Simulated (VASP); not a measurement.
# GaPO4: NMR shieldings, part 2 of 3

Wanted: the shieldings and field gradients at the nuclei of GaPO4. The cell has space group I-4, a computed entry that need not be the common form of this compound. The start is a computed cell from the Materials Project.

VASP 6.6.1, plane waves and PAW; the level of theory is named at each step.

So far, gap on the k-mesh (eV): step 2 (ground state) 4.72.

## Step 3: Shielding tensors

This step: chemical shifts by linear response (GIPAW), LDA; plane waves and PAW (Ga_d, P, O) (VASP 6.6.1).

LCHIMAG computes the induced currents by linear response. It needs tightly converged orbitals and a cutoff well above the default; LEFG adds the field gradients at no cost.

Input file INCAR:

```
SYSTEM = GaPO4
PREC = Accurate
ENCUT = 560
EDIFF = 1E-09
NELM = 100
ISMEAR = 0
SIGMA = 0.01
LREAL = .FALSE.
ALGO = Normal
GGA = CA
NBANDS = 27
LWAVE = .FALSE.
LCHARG = .FALSE.
KPAR = 4
LCHIMAG = .TRUE.
LEFG = .TRUE.
DQ = 0.001
ICHIBARE = 1
LNMR_SYM_RED = .TRUE.
```

Input file POSCAR:

```
GaPO4
1.0
   -2.4493689089      2.4493689089      3.7074801552
    2.4493689089     -2.4493689089      3.7074801552
    2.4493689089      2.4493689089     -3.7074801552
Ga P O
1 1 4
Direct
    0.0000000000      0.0000000000      0.0000000000
    0.2500000000      0.7500000000      0.5000000000
    0.9975620500      0.4148853700      0.1425289900
    0.2723563800      0.8550330600      0.8574710100
    0.1449669400      0.0024379500      0.4173233200
    0.5851146300      0.7276436200      0.5826766800
```

Input file KPOINTS:

```
Automatic mesh
0
Gamma
6 6 6
0 0 0
```

PAW data sets: Ga_d, P and O (LDA family, release 64).

Started as:

```
mpirun -np 4 vasp_std
```

The log of the run:

```text
[banner, memory and clock lines left out]
running    4 mpi-ranks, on    1 nodes
 distrk:  each k-point on    1 cores,    4 groups
 distr:  one band on    1 cores,    1 groups

 POSCAR found type information on POSCAR GaP O
 POSCAR found :  3 types and       6 ions
 LDA part: xc-table for (Slater(with rela. corr.)+CA(PZ))
 , standard interpolation
 POSCAR, INCAR and KPOINTS ok, starting setup
 FFT: planning ... GRIDC
 FFT: planning ... GRID_SOFT
 FFT: planning ... GRID
 WAVECAR not read
 entering main loop
       N       E                     dE             d eps       ncg     rms          rms(c)
DAV:   1     0.468085163442E+03    0.46809E+03   -0.22384E+04  2105   0.206E+03
DAV:   2     0.418213644246E+01   -0.46390E+03   -0.44345E+03  2384   0.545E+02
DAV:   3    -0.493124907266E+02   -0.53495E+02   -0.53122E+02  2173   0.167E+02
DAV:   4    -0.514230992331E+02   -0.21106E+01   -0.21034E+01  2834   0.362E+01
DAV:   5    -0.514618130059E+02   -0.38714E-01   -0.38639E-01  2592   0.409E+00    0.244E+01
DAV:   6    -0.454391283981E+02    0.60227E+01   -0.22603E+01  2715   0.639E+01    0.119E+01
DAV:   7    -0.454668966572E+02   -0.27768E-01   -0.20717E+00  2239   0.913E+00    0.425E+00
DAV:   8    -0.454064733388E+02    0.60423E-01   -0.18345E-01  3074   0.377E+00    0.114E+00
DAV:   9    -0.453977768095E+02    0.86965E-02   -0.33330E-02  3272   0.254E+00    0.224E-01
DAV:  10    -0.453979057649E+02   -0.12896E-03   -0.39968E-03  2799   0.722E-01    0.107E-01
DAV:  11    -0.453979790672E+02   -0.73302E-04   -0.26471E-04  2560   0.202E-01    0.729E-02
DAV:  12    -0.453979879175E+02   -0.88503E-05   -0.27114E-05  2785   0.596E-02    0.176E-02
DAV:  13    -0.453979881946E+02   -0.27714E-06   -0.20949E-05  3002   0.471E-02    0.556E-03
DAV:  14    -0.453979882585E+02   -0.63879E-07   -0.28124E-06  2804   0.127E-02    0.195E-03
DAV:  15    -0.453979882629E+02   -0.44220E-08   -0.16778E-07  2513   0.494E-03    0.136E-03
DAV:  16    -0.453979882691E+02   -0.61409E-08   -0.18746E-08  2972   0.975E-04    0.690E-04
DAV:  17    -0.453979882676E+02    0.14888E-08   -0.23588E-08  2844   0.103E-03    0.168E-04
DAV:  18    -0.453979882675E+02    0.57298E-10   -0.12312E-09  1749   0.298E-04
ion   1
     0.0000000     0.0000000     0.0000000     0.1640220     0.0000000    -0.0000000
     0.0000481     0.0000000     0.0000000     0.1640220     0.0000000    -0.0000000
     0.0000628     0.0000000     0.0000000     0.1640220     0.0000000    -0.0000000
     0.0000820     0.0000000     0.0000000     0.1640220     0.0000000    -0.0000000
     0.0001070     0.0000000     0.0000000     0.1640220     0.0000000    -0.0000000

     0.0000000     0.0000000    -0.0000000    -4.7589473    -0.0000000    -0.0000000
     0.0000481     0.0000000    -0.0000000    -4.7587646    -0.0000000    -0.0000000
     0.0000628     0.0000000    -0.0000000    -4.7586736    -0.0000000    -0.0000000
     0.0000820     0.0000000    -0.0000000    -4.7585338    -0.0000000    -0.0000000
     0.0001070     0.0000000    -0.0000000    -4.7583204    -0.0000000    -0.0000000

ion   2
     0.0000000    -0.0000000    -0.0000000    -0.6777120    -0.0000000    -0.0000000
     0.0000365    -0.0000000    -0.0000000    -0.6777120    -0.0000000    -0.0000000
     0.0000503    -0.0000000    -0.0000000    -0.6777120    -0.0000000    -0.0000000
     0.0000692    -0.0000000    -0.0000000    -0.6777120    -0.0000000    -0.0000000
     0.0000953    -0.0000000    -0.0000000    -0.6777120    -0.0000000    -0.0000000

     0.0000000    -0.0000000    -0.0000000     0.2928189    -0.0000000    -0.0000000
     0.0000365    -0.0000000    -0.0000000     0.2928162    -0.0000000    -0.0000000
     0.0000503    -0.0000000    -0.0000000     0.2928145    -0.0000000    -0.0000000
     0.0000692    -0.0000000    -0.0000000     0.2928118    -0.0000000    -0.0000000
     0.0000953    -0.0000000    -0.0000000     0.2928072    -0.0000000    -0.0000000

ion   3
     0.0000000    -1.7329009    -1.3384342     2.0510531   -21.0888914    -8.6033698
     0.0000293    -1.7329009    -1.3384342     2.0510530   -21.0888912    -8.6033698
     0.0000403    -1.7329009    -1.3384342     2.0510530   -21.0888910    -8.6033697
     0.0000555    -1.7329008    -1.3384341     2.0510530   -21.0888907    -8.6033696
     0.0000765    -1.7329008    -1.3384341     2.0510529   -21.0888901    -8.6033693

     0.0000000    -9.0721548    -7.1598537     6.5960294   -71.9890585   -29.4026541
     0.0000293    -9.0721520    -7.1598516     6.5960277   -71.9890395   -29.4026463
     0.0000403    -9.0721502    -7.1598501     6.5960266   -71.9890267   -29.4026411
     0.0000555    -9.0721470    -7.1598476     6.5960246   -71.9890050   -29.4026322
     0.0000765    -9.0721418    -7.1598434     6.5960214   -71.9889684   -29.4026173

ion   4
     0.0000000    -1.7329009     1.3384342     2.0510531    21.0888914    -8.6033698
     0.0000293    -1.7329009     1.3384342     2.0510530    21.0888912    -8.6033698
     0.0000403    -1.7329009     1.3384342     2.0510530    21.0888910    -8.6033697
     0.0000555    -1.7329008     1.3384341     2.0510530    21.0888907    -8.6033696
     0.0000765    -1.7329008     1.3384341     2.0510529    21.0888901    -8.6033693

     0.0000000    -9.0721548     7.1598537     6.5960294    71.9890585   -29.4026541
     0.0000293    -9.0721520     7.1598516     6.5960277    71.9890395   -29.4026463
     0.0000403    -9.0721502     7.1598501     6.5960266    71.9890267   -29.4026411
     0.0000555    -9.0721470     7.1598476     6.5960246    71.9890050   -29.4026322
     0.0000765    -9.0721418     7.1598434     6.5960214    71.9889684   -29.4026173

ion   5
     0.0000000     1.7329009    21.0888914     2.0510531    -1.3384342     8.6033698
     0.0000293     1.7329009    21.0888912     2.0510530    -1.3384342     8.6033698
     0.0000403     1.7329009    21.0888910     2.0510530    -1.3384342     8.6033697
     0.0000555     1.7329008    21.0888907     2.0510530    -1.3384341     8.6033696
     0.0000765     1.7329008    21.0888901     2.0510529    -1.3384341     8.6033693

     0.0000000     9.0721548    71.9890585     6.5960294    -7.1598537    29.4026541
     0.0000293     9.0721520    71.9890395     6.5960277    -7.1598516    29.4026463
     0.0000403     9.0721502    71.9890267     6.5960266    -7.1598501    29.4026411
     0.0000555     9.0721470    71.9890050     6.5960246    -7.1598476    29.4026322
     0.0000765     9.0721418    71.9889684     6.5960214    -7.1598434    29.4026173

ion   6
     0.0000000     1.7329009   -21.0888914     2.0510531     1.3384342     8.6033698
     0.0000293     1.7329009   -21.0888912     2.0510530     1.3384342     8.6033698
[...]
RMM:   6    -0.124327771590E+03   -0.72086E-02   -0.14205E-02  3686   0.355E-01
RMM:   7    -0.124328430996E+03   -0.65941E-03   -0.26890E-03  3900   0.124E-01
RMM:   8    -0.124328519477E+03   -0.88480E-04   -0.23701E-04  3694   0.369E-02
RMM:   9    -0.124328530374E+03   -0.10898E-04   -0.37567E-05  3839   0.125E-02
RMM:  10    -0.124328531506E+03   -0.11316E-05   -0.39320E-06  3506   0.422E-03
RMM:  11    -0.124328531732E+03   -0.22627E-06   -0.75043E-07  3294   0.154E-03
RMM:  12    -0.124328531761E+03   -0.29219E-07   -0.89085E-08  2600   0.566E-04
RMM:  13    -0.124328531766E+03   -0.51766E-08   -0.17720E-08  2173   0.235E-04
RMM:  14    -0.124328531767E+03   -0.82061E-09   -0.24028E-09  1712   0.112E-04
BDIR= 3  IDIR= 1  IQ=  1
DAV:   1    -0.745611268257E+03   -0.74561E+03   -0.38365E-02  2466   0.125E+00
DAV:   2    -0.745611486606E+03   -0.21835E-03   -0.21835E-03  2466   0.336E-01
DAV:   3    -0.745611491026E+03   -0.44207E-05   -0.44206E-05  3039   0.468E-02
DAV:   4    -0.745611491056E+03   -0.29372E-07   -0.29419E-07  2480   0.341E-03
DAV:   5    -0.745611491057E+03   -0.12618E-08   -0.12447E-08  3028   0.674E-04
DAV:   6    -0.745611491057E+03   -0.78899E-10   -0.14593E-10  1896   0.692E-05
       N       E                     dE             d eps       ncg     rms
RMM:   1    -0.975407769212E+02   -0.97541E+02   -0.28731E+02  2288   0.203E+02
RMM:   2    -0.120488430407E+03   -0.22948E+02   -0.80974E+01  3573   0.431E+01
RMM:   3    -0.123715001738E+03   -0.32266E+01   -0.18409E+01  3876   0.146E+01
RMM:   4    -0.124278326512E+03   -0.56332E+00   -0.11485E+00  3659   0.357E+00
RMM:   5    -0.124320337872E+03   -0.42011E-01   -0.18538E-01  3926   0.129E+00
RMM:   6    -0.124327561869E+03   -0.72240E-02   -0.14416E-02  3700   0.357E-01
RMM:   7    -0.124328229401E+03   -0.66753E-03   -0.27006E-03  3899   0.125E-01
RMM:   8    -0.124328320791E+03   -0.91390E-04   -0.25663E-04  3726   0.377E-02
RMM:   9    -0.124328331935E+03   -0.11145E-04   -0.37156E-05  3866   0.126E-02
RMM:  10    -0.124328333057E+03   -0.11217E-05   -0.39234E-06  3543   0.425E-03
RMM:  11    -0.124328333283E+03   -0.22579E-06   -0.74782E-07  3342   0.156E-03
RMM:  12    -0.124328333312E+03   -0.29065E-07   -0.88686E-08  2627   0.568E-04
RMM:  13    -0.124328333317E+03   -0.51837E-08   -0.17716E-08  2217   0.237E-04
RMM:  14    -0.124328333318E+03   -0.82191E-09   -0.24070E-09  1775   0.114E-04
BDIR= 3  IDIR= 2  IQ= -1
DAV:   1    -0.745608980451E+03   -0.74561E+03   -0.38530E-02  2443   0.125E+00
DAV:   2    -0.745609209017E+03   -0.22857E-03   -0.22857E-03  2522   0.342E-01
DAV:   3    -0.745609213571E+03   -0.45540E-05   -0.45540E-05  2938   0.476E-02
DAV:   4    -0.745609213605E+03   -0.33188E-07   -0.33187E-07  2570   0.360E-03
DAV:   5    -0.745609213606E+03   -0.13998E-08   -0.13858E-08  2883   0.690E-04
DAV:   6    -0.745609213606E+03   -0.51614E-10   -0.13549E-10  2012   0.659E-05
       N       E                     dE             d eps       ncg     rms
RMM:   1    -0.982206603782E+02   -0.98221E+02   -0.30272E+02  2314   0.205E+02
RMM:   2    -0.120814346216E+03   -0.22594E+02   -0.79396E+01  3569   0.424E+01
RMM:   3    -0.123956409478E+03   -0.31421E+01   -0.17181E+01  3879   0.144E+01
RMM:   4    -0.124437740978E+03   -0.48133E+00   -0.92762E-01  3651   0.345E+00
RMM:   5    -0.124475077176E+03   -0.37336E-01   -0.17448E-01  3917   0.125E+00
RMM:   6    -0.124480993630E+03   -0.59165E-02   -0.10141E-02  3731   0.335E-01
RMM:   7    -0.124481471817E+03   -0.47819E-03   -0.20476E-03  3893   0.113E-01
RMM:   8    -0.124481530185E+03   -0.58367E-04   -0.12743E-04  3741   0.317E-02
RMM:   9    -0.124481535862E+03   -0.56776E-05   -0.19746E-05  3839   0.102E-02
RMM:  10    -0.124481536459E+03   -0.59626E-06   -0.17374E-06  3573   0.335E-03
RMM:  11    -0.124481536555E+03   -0.96562E-07   -0.32270E-07  3273   0.121E-03
RMM:  12    -0.124481536566E+03   -0.11185E-07   -0.37198E-08  2542   0.436E-04
RMM:  13    -0.124481536568E+03   -0.18771E-08   -0.60942E-09  2112   0.183E-04
RMM:  14    -0.124481536568E+03   -0.28669E-09   -0.85688E-10  1697   0.939E-05
BDIR= 3  IDIR= 2  IQ=  0
DAV:   1    -0.745609198010E+03   -0.74561E+03   -0.26869E-10  1287   0.208E-04
DAV:   2    -0.745609198010E+03   -0.67985E-10   -0.93439E-11  1281   0.782E-05
       N       E                     dE             d eps       ncg     rms
RMM:   1    -0.982188280475E+02   -0.98219E+02   -0.30271E+02  2314   0.205E+02
RMM:   2    -0.120823145083E+03   -0.22604E+02   -0.79487E+01  3552   0.424E+01
RMM:   3    -0.123956621825E+03   -0.31335E+01   -0.17143E+01  3870   0.143E+01
RMM:   4    -0.124437281446E+03   -0.48066E+00   -0.92745E-01  3636   0.344E+00
RMM:   5    -0.124474682069E+03   -0.37401E-01   -0.17462E-01  3924   0.125E+00
RMM:   6    -0.124480607733E+03   -0.59257E-02   -0.10164E-02  3717   0.335E-01
RMM:   7    -0.124481087936E+03   -0.48020E-03   -0.20439E-03  3900   0.113E-01
RMM:   8    -0.124481146403E+03   -0.58467E-04   -0.12891E-04  3704   0.316E-02
RMM:   9    -0.124481152124E+03   -0.57209E-05   -0.19784E-05  3826   0.102E-02
RMM:  10    -0.124481152724E+03   -0.59920E-06   -0.17474E-06  3516   0.336E-03
RMM:  11    -0.124481152822E+03   -0.98304E-07   -0.33259E-07  3220   0.122E-03
RMM:  12    -0.124481152833E+03   -0.11497E-07   -0.37099E-08  2502   0.434E-04
RMM:  13    -0.124481152835E+03   -0.18659E-08   -0.59870E-09  2061   0.181E-04
RMM:  14    -0.124481152835E+03   -0.28507E-09   -0.87223E-10  1653   0.939E-05
BDIR= 3  IDIR= 2  IQ=  1
DAV:   1    -0.745608943691E+03   -0.74561E+03   -0.38525E-02  2443   0.125E+00
DAV:   2    -0.745609172258E+03   -0.22857E-03   -0.22857E-03  2546   0.342E-01
DAV:   3    -0.745609176787E+03   -0.45285E-05   -0.45284E-05  2938   0.473E-02
DAV:   4    -0.745609176821E+03   -0.34017E-07   -0.34074E-07  2570   0.364E-03
DAV:   5    -0.745609176822E+03   -0.15657E-08   -0.15385E-08  2962   0.721E-04
DAV:   6    -0.745609176822E+03    0.35925E-10   -0.12887E-10  1962   0.649E-05
       N       E                     dE             d eps       ncg     rms
RMM:   1    -0.982157178455E+02   -0.98216E+02   -0.30268E+02  2314   0.205E+02
RMM:   2    -0.120820709354E+03   -0.22605E+02   -0.79487E+01  3570   0.424E+01
RMM:   3    -0.123954354046E+03   -0.31336E+01   -0.17167E+01  3880   0.144E+01
RMM:   4    -0.124436074163E+03   -0.48172E+00   -0.92936E-01  3650   0.345E+00
RMM:   5    -0.124473556260E+03   -0.37482E-01   -0.17465E-01  3915   0.125E+00
RMM:   6    -0.124479492244E+03   -0.59360E-02   -0.10199E-02  3730   0.337E-01
RMM:   7    -0.124479972519E+03   -0.48028E-03   -0.20415E-03  3890   0.113E-01
RMM:   8    -0.124480031081E+03   -0.58562E-04   -0.12971E-04  3745   0.320E-02
RMM:   9    -0.124480036817E+03   -0.57362E-05   -0.19851E-05  3841   0.103E-02
RMM:  10    -0.124480037421E+03   -0.60372E-06   -0.17568E-06  3575   0.340E-03
RMM:  11    -0.124480037519E+03   -0.98435E-07   -0.33315E-07  3271   0.123E-03
RMM:  12    -0.124480037531E+03   -0.11457E-07   -0.36979E-08  2555   0.439E-04
RMM:  13    -0.124480037533E+03   -0.18615E-08   -0.59861E-09  2118   0.183E-04
RMM:  14    -0.124480037533E+03   -0.28407E-09   -0.86805E-10  1700   0.945E-05
       N       E                     dE             d eps       ncg     rms
RLQ:   1    -0.349983711616E+01   -0.34998E+01   -0.50120E+01  2779   0.544E+01
RLQ:   2    -0.367076175435E+01   -0.17092E+00   -0.98099E-01  3798   0.361E+00
RLQ:   3    -0.368444929421E+01   -0.13688E-01   -0.50857E-02  3632   0.932E-01
RLQ:   4    -0.368608344715E+01   -0.16342E-02   -0.71627E-03  3864   0.324E-01
RLQ:   5    -0.368633057401E+01   -0.24713E-03   -0.77456E-04  3745   0.110E-01
RLQ:   6    -0.368635726783E+01   -0.26694E-04   -0.11588E-04  3864   0.391E-02
RLQ:   7    -0.368636096993E+01   -0.37021E-05   -0.14521E-05  3757   0.142E-02
RLQ:   8    -0.368636145083E+01   -0.48090E-06   -0.20626E-06  3665   0.502E-03
RLQ:   9    -0.368636151500E+01   -0.64166E-07   -0.32626E-07  3270   0.195E-03
RLQ:  10    -0.368636152498E+01   -0.99779E-08   -0.47459E-08  2708   0.691E-04
RLQ:  11    -0.368636152634E+01   -0.13598E-08   -0.76975E-09  2162   0.292E-04
RLQ:  12    -0.368636152657E+01   -0.23078E-09   -0.12269E-09  1757   0.134E-04
```

Wall time 15 min (4 MPI ranks of Intel Xeon Platinum 8259CL at 2.50GHz (Skylake/Cascade Lake), shared host); peak memory 2.7 GiB; 58 min of CPU time.

(Part 2 of 3 ends here.)

[Lines on the potential files, build, host, timing and source positions are cut from VASP's logs without a mark.]

[Logs are printed without paths, hosts, clocks, repeated set-up lines and the standing remarks that a program may print on its own settings, such as how far it seeks lower states.]

[Hosts, paths, dates, database ids (printed as entryN), source tags and the programs' standing remarks are cut or masked in the printed files.]
